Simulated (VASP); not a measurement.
# TlPb in VASP: reference runs

How does TlPb come out in PBE? The cell is run as given.

Program: VASP 6.6.1. These are calculated values, not measurements. Logs are shortened: lines on timing, memory, paths and dates and some standing lists are left out, and cuts for length are marked.

### Step 1. The undisturbed slab

The cell holds a slab with vacuum, 8 atoms: a = 3.486 Å, b = 6.152 Å, c = 23.559 Å, α = 90.00°, β = 90.00°, γ = 90.00°.

### Step 2. Single point, PBE (the (0 1 2) slab of TlPb, cut from the database cell, not relaxed)

Input file INCAR:

```
  PREC = Accurate
  ENCUT = 520
  EDIFF = 1E-7
  ISMEAR = -1
  SIGMA = 0.05
  LREAL = F
  LASPH = T
  NELM = 60
  ALGO = Normal
  ISIF = 2
  LWAVE = F
  LCHARG = F
  LDIPOL = T
  IDIPOL = 3
  DIPOL = 0.5 0.5 0.500
  GGA = PE
  NBANDS = 64
```

Input file KPOINTS:

```
Automatic mesh
0
Gamma
  8 5 1
```

Input file POSCAR:

```
TlPb
1.0
    3.4863518008      0.0000000000      0.0000000000
    0.0000000000      6.1518339313      0.0000000000
    0.0000000000      0.0000000000     23.5592389402
Tl Pb
4 4
Direct
    0.0000000000      0.3394156510      0.3183464465
    0.5000000000      0.1788313019      0.4394488155
    0.0000000000      0.0182469529      0.5605511845
    0.5000000000      0.8576626038      0.6816535535
    0.5000000000      0.8394156510      0.3183464465
    0.0000000000      0.6788313019      0.4394488155
    0.5000000000      0.5182469529      0.5605511845
    0.0000000000      0.3576626038      0.6816535535
```

Potentials or basis: VASP PAW PBE potentials, release 64 (Tl_d, Pb_d).

Run with:

```bash
cat potpaw_PBE.64/Tl_d/POTCAR potpaw_PBE.64/Pb_d/POTCAR > POTCAR
mpirun -np 1 vasp_std > vasp.out
```

OUTCAR:

```text
PREC = Accurate
   ENCUT = 520
   EDIFF = 1E-7
   ISMEAR = -1
   LREAL = F
   LASPH = T
   NELM = 60
   ISIF = 2
   GGA = PE

 ion  position               nearest neighbor table
   1  0.000  0.339  0.318-   2 3.49   2 3.49   5 3.54   5 3.54   5 3.54   5 3.54   6 3.54
   2  0.500  0.179  0.439-   3 3.49   3 3.49   1 3.49   1 3.49   6 3.54   6 3.54   6 3.54   6 3.54
                             5 3.54   7 3.54
   3  0.000  0.018  0.561-   2 3.49   2 3.49   4 3.49   4 3.49   7 3.54   7 3.54   7 3.54   7 3.54
                             8 3.54   6 3.54
   4  0.500  0.858  0.682-   3 3.49   3 3.49   8 3.54   8 3.54   8 3.54   8 3.54   7 3.54
   5  0.500  0.839  0.318-   6 3.49   6 3.49   1 3.54   1 3.54   1 3.54   1 3.54   2 3.54
   6  0.000  0.679  0.439-   7 3.49   7 3.49   5 3.49   5 3.49   2 3.54   2 3.54   2 3.54   2 3.54
                             1 3.54   3 3.54
   7  0.500  0.518  0.561-   6 3.49   6 3.49   8 3.49   8 3.49   3 3.54   3 3.54   3 3.54   3 3.54
                             4 3.54   2 3.54
   8  0.000  0.358  0.682-   7 3.49   7 3.49   4 3.54   4 3.54   4 3.54   4 3.54   3 3.54

  LATTYP: Found a simple orthorhombic cell.
 ALAT       =     3.4863518008
 B/A-ratio  =     1.7645476655
 C/A-ratio  =     6.7575621413

  Lattice vectors:

 A1 = (   3.4863518008,   0.0000000000,   0.0000000000)
 A2 = (   0.0000000000,   6.1518339313,   0.0000000000)
 A3 = (   0.0000000000,   0.0000000000,  23.5592389402)

Analysis of symmetry for initial positions (statically):
=====================================================================
 Subroutine PRICEL returns:
 Original cell was already a primitive cell.

 Routine SETGRP: Setting up the symmetry group for a
 simple orthorhombic supercell.

 Subroutine GETGRP returns: Found  4 space group operations
 (whereof  2 operations were pure point group operations)
 out of a pool of  8 trial point group operations.

The static configuration has the point symmetry C_1h.
 The point group associated with its full space group is C_2h.

Analysis of symmetry for dynamics (positions and initial velocities):
=====================================================================
 Subroutine PRICEL returns:
 Original cell was already a primitive cell.

 Routine SETGRP: Setting up the symmetry group for a
 simple orthorhombic supercell.

 Subroutine GETGRP returns: Found  4 space group operations
 (whereof  2 operations were pure point group operations)
 out of a pool of  8 trial point group operations.

The dynamic configuration has the point symmetry C_1h.
 The point group associated with its full space group is C_2h.

 Subroutine INISYM returns: Found  4 space group operations
 (whereof  2 operations are pure point group operations),
 and found     1 'primitive' translations

----------------------------------------------------------------------------------------

                                     Primitive cell

  volume of cell :     505.2858

  direct lattice vectors                    reciprocal lattice vectors
     3.486351801  0.000000000  0.000000000     0.286832786  0.000000000  0.000000000
     0.000000000  6.151833931  0.000000000     0.000000000  0.162553153  0.000000000
     0.000000000  0.000000000 23.559238940     0.000000000  0.000000000  0.042446193

  length of vectors
     3.486351801  6.151833931 23.559238940     0.286832786  0.162553153  0.042446193

  position of ions in fractional coordinates (direct lattice)
     0.000000000  0.339415651  0.318346447
     0.500000000  0.178831302  0.439448816
     0.000000000  0.018246953  0.560551184
     0.500000000  0.857662604  0.681653553
     0.500000000  0.839415651  0.318346447
     0.000000000  0.678831302  0.439448816
     0.500000000  0.518246953  0.560551184
     0.000000000  0.357662604  0.681653553

  ion indices of the primitive-cell ions
   primitive index   ion index
                 1           1
                 2           2
                 3           3
                 4           4
                 5           5
                 6           6
                 7           7
                 8           8

----------------------------------------------------------------------------------------

 KPOINTS: Automatic mesh

Automatic generation of k-mesh.
 Grid dimensions read from file:
 generate k-points for:    8    5    1

 Generating k-lattice:

  Cartesian coordinates                     Fractional coordinates (reciprocal lattice)
     0.035854098  0.000000000  0.000000000     0.125000000  0.000000000  0.000000000
     0.000000000  0.032510631  0.000000000     0.000000000  0.200000000  0.000000000
     0.000000000  0.000000000  0.042446193     0.000000000  0.000000000  1.000000000

  Length of vectors
     0.035854098  0.032510631  0.042446193

  Shift w.r.t. Gamma in fractional coordinates (k-lattice)
     0.000000000  0.000000000  0.000000000

 Subroutine IBZKPT returns following result:
 ===========================================

 Found     15 irreducible k-points:

 Following reciprocal coordinates:
            Coordinates               Weight
  0.000000  0.000000  0.000000      1.000000
  0.125000  0.000000  0.000000      2.000000
  0.250000  0.000000  0.000000      2.000000
  0.375000  0.000000  0.000000      2.000000
  0.500000  0.000000  0.000000      1.000000
  0.000000  0.200000  0.000000      2.000000
  0.125000  0.200000  0.000000      4.000000
  0.250000  0.200000  0.000000      4.000000
  0.375000  0.200000  0.000000      4.000000
  0.500000  0.200000  0.000000      2.000000
  0.000000  0.400000  0.000000      2.000000
  0.125000  0.400000  0.000000      4.000000
  0.250000  0.400000  0.000000      4.000000
  0.375000  0.400000  0.000000      4.000000
  0.500000  0.400000  0.000000      2.000000
   k-points           NKPTS =     15   k-points in BZ     NKDIM =     15   number of bands    NBANDS=     64
   number of dos      NEDOS =    301   number of ions     NIONS =      8
   total plane-waves  NPLWV = 241920
   dimension x,y,z NGX =    28 NGY =   48 NGZ =  180
   dimension x,y,z NGXF=    56 NGYF=   96 NGZF=  360
   ions per type =               4   4
   NGX,Y,Z   is equivalent  to a cutoff of  13.35, 12.97, 12.70 a.u.
   NGXF,Y,Z  is equivalent  to a cutoff of  26.70, 25.94, 25.40 a.u.
 SYSTEM =  unknown system
   PREC   = accura    normal or accurate (medium, high low for compatibility)
   ISTART =      0    job   : 0-new  1-cont  2-samecut
   ICHARG =      2    charge: 1-file 2-atom 10-const
   ISPIN  =      1    spin polarized calculation?
   LNONCOLLINEAR =      F non collinear calculations
   LSORBIT =      F    spin-orbit coupling
   LASPH  =      T    aspherical Exc in radial PAW
   ENCUT  =  520.0 eV  38.22 Ry    6.18 a.u.   6.48 11.44 43.80*2*pi/ulx,y,z
   NELM   =     60;   NELMIN=  2; NELMDL= -5     # of ELM steps
   EDIFF  = 0.1E-06   stopping-criterion for ELM
   LREAL  =      F    real-space projection
   EDIFFG = 0.1E-05   stopping-criterion for IOM
   NSW    =      0    number of steps for IOM
   IBRION =     -1    ionic relax: 0-MD 1-quasi-New 2-CG
   NFREE  =      0    steps in history (QN), initial steepest desc. (CG)
   ISIF   =      2    stress and relaxation
   ISYM   =      2    0-nonsym 1-usesym 2-fastsym
   POTIM  = 0.5000    time-step for ionic-motion
   TEBEG  =    0.0;   TEEND  =   0.0 temperature during run
   PSTRESS=    0.0 pullay stress
   NELECT =     108.0000    total number of electrons
   NUPDOWN=      -1.0000    fix difference up-down
   EMIN   =  10.00;   EMAX   =-10.00  energy-range for DOS
   EFERMI =   0.00;   METHOD = LEGACY
   ISMEAR =    -1;   SIGMA  =   0.05  broadening in eV -4-tet -1-fermi 0-gaus
   EFERMI_NEDOS =   21; number of points for ismear=-14 and -15
   IALGO  =     38    algorithm
   IMIX   =      4    mixing-type and parameters
     AMIX     =   0.40;   BMIX     =  1.00
     AMIX_MAG =   1.60;   BMIX_MAG =  1.00
  volume/ion in A,a.u.               =      63.16       426.23
  Fermi-wavevector in a.u.,A,eV,Ry     =   0.978822  1.849705 13.035640  0.958093
  Thomas-Fermi vector in A             =   2.109627
   LORBIT       =      0    0 simple, 1 ext, 2 COOP (PROOUT), +10 PAW based schemes
   GGA     = PE    functional components
   LHFCALC =     F    Hartree Fock is set to
   AEXX    =    0.0000 exact exchange contribution
   IVDW    =     0    specifies the selected vdW correction
   LEPSILON=     F    determine dielectric tensor
   LRPA    =     F    only Hartree local field effects (RPA)
 non-spin polarized calculation
  energy-cutoff  :      520.00
  volume of cell :      505.29
 maximum number of plane-waves:     13675
 NGX is ok and might be reduce to    28
   NGX = 13   NGY = 23   NGZ = 87

 dipolmoment           0.000000      0.000000      0.000000 electrons x Angstroem

 number of electron     108.0000010 magnetization

 dipolmoment           0.000000      0.000000     -0.000000 electrons x Angstroem

 Free energy of the ion-electron system (eV)
  ---------------------------------------------------
  ext. energy  EPLUGINS =         0.00000000
  ---------------------------------------------------
  free energy    TOTEN  =       -22.45253242 eV

  energy without entropy =      -22.41380692  energy(sigma->0) =      -22.43316967

 E-fermi :   1.2187     XC(G=0):  -5.4781

 val. band max:        1.2078441510   @ k =   0.1250   0.2000   0.0000
 cond. band min:       1.2634530762   @ k =   0.3750   0.0000   0.0000
 fundamental gap:      0.0556089252
 Fermi energy:         1.2187024933

 k-point     1 :       0.0000    0.0000    0.0000
  band No.  band energies     occupation
      1     -15.8263      2.00000
      2     -15.8223      2.00000
      3     -15.7564      2.00000
      4     -15.7469      2.00000
      5     -15.7197      2.00000
      6     -15.7147      2.00000
[... 56 lines left out ...]
     63       5.7608      0.00000
     64       6.2801      0.00000

 k-point     2 :       0.1250    0.0000    0.0000
  band No.  band energies     occupation
      1     -15.7879      2.00000
      2     -15.7850      2.00000
      3     -15.7381      2.00000
      4     -15.7307      2.00000
      5     -15.7186      2.00000
      6     -15.7117      2.00000
[... 56 lines left out ...]
     63       5.0789      0.00000
     64       5.6336      0.00000

 k-point     3 :       0.2500    0.0000    0.0000
  band No.  band energies     occupation
      1     -15.7524      2.00000
      2     -15.7498      2.00000
      3     -15.7228      2.00000
      4     -15.7183      2.00000
      5     -15.7047      2.00000
      6     -15.7025      2.00000
[... 793 lines left out ...]
     63       4.4533      0.00000
     64       4.6363      0.00000

 k-point    15 :       0.5000    0.4000    0.0000
  band No.  band energies     occupation
      1     -15.7890      2.00000
      2     -15.7890      2.00000
      3     -15.7448      2.00000
      4     -15.7448      2.00000
      5     -15.7372      2.00000
      6     -15.7372      2.00000
[... 56 lines left out ...]
     63       4.2515      0.00000
     64       4.2515      0.00000

------------------------ aborting loop because EDIFF is reached ----------------------------------------

 vacuum level on the upper side and lower side of the slab       (xc-potential included)        -0.097        -0.097

  FORCE on cell =-STRESS in cart. coord.  units (eV):
  Direction    XX          YY          ZZ          XY          YZ          ZX
  --------------------------------------------------------------------------------------
  -------------------------------------------------------------------------------------
  Total       -0.5744332     -0.9529576      0.5990423      0.0000000     -0.0942848      0.0000000
  in kB       -1.8214323     -3.0216705      1.8994636      0.0000000     -0.2989615      0.0000000
  external PRESSURE =      -0.9812131 kB  Pullay stress =       0.0000000 kB

 VOLUME and BASIS-vectors are now :
 -----------------------------------------------------------------------------
  energy-cutoff  :      520.00
  volume of cell :      505.29
      direct lattice vectors                 reciprocal lattice vectors
     3.486351801  0.000000000  0.000000000     0.286832786  0.000000000  0.000000000
     0.000000000  6.151833931  0.000000000     0.000000000  0.162553153  0.000000000
     0.000000000  0.000000000 23.559238940     0.000000000  0.000000000  0.042446193

 POSITION                                       TOTAL-FORCE (eV/Angst)
 -----------------------------------------------------------------------------------
      0.00000      2.08803      7.50000         0.000000      0.042082     -0.178801
      1.74318      1.10014     10.35308         0.000000     -0.035314      0.067067
      0.00000      0.11225     13.20616         0.000000      0.035314     -0.067067
      1.74318      5.27620     16.05924         0.000000     -0.042082      0.178801
      1.74318      5.16395      7.50000         0.000000     -0.073861      0.148535
      0.00000      4.17606     10.35308         0.000000      0.161833     -0.228787
      1.74318      3.18817     13.20616         0.000000     -0.161833      0.228787
      0.00000      2.20028     16.05924         0.000000      0.073861     -0.148535
 -----------------------------------------------------------------------------------
    total drift:                                0.000000      0.000007     -0.000021

  FREE ENERGIE OF THE ION-ELECTRON SYSTEM (eV)
  ---------------------------------------------------
  free  energy   TOTEN  =       -22.4525324167 eV

  energy  without entropy=      -22.4138069232  energy(sigma->0) =      -22.43316967

 vacuum level on the upper side and lower side of the slab         4.899         4.899
```

Wall time 9.3 min (1 thread of Intel Xeon Platinum 8488C (Sapphire Rapids), shared host); peak memory 0.76 GiB.

Results:

```
Free energy            : -22.4525 eV
Largest force          : 0.280 eV/Å
Band gap on the k mesh : none (metal or under the smearing width)
```

Forces on the atoms (eV/Å):
```
Tl   0.000  0.042 -0.179
Tl   0.000 -0.035  0.067
Tl   0.000  0.035 -0.067
Tl   0.000 -0.042  0.179
Pb   0.000 -0.074  0.149
Pb   0.000  0.162 -0.229
Pb   0.000 -0.162  0.229
Pb   0.000  0.074 -0.149
```

The run has no spin-orbit coupling, so splittings on Pb, Tl are missing.
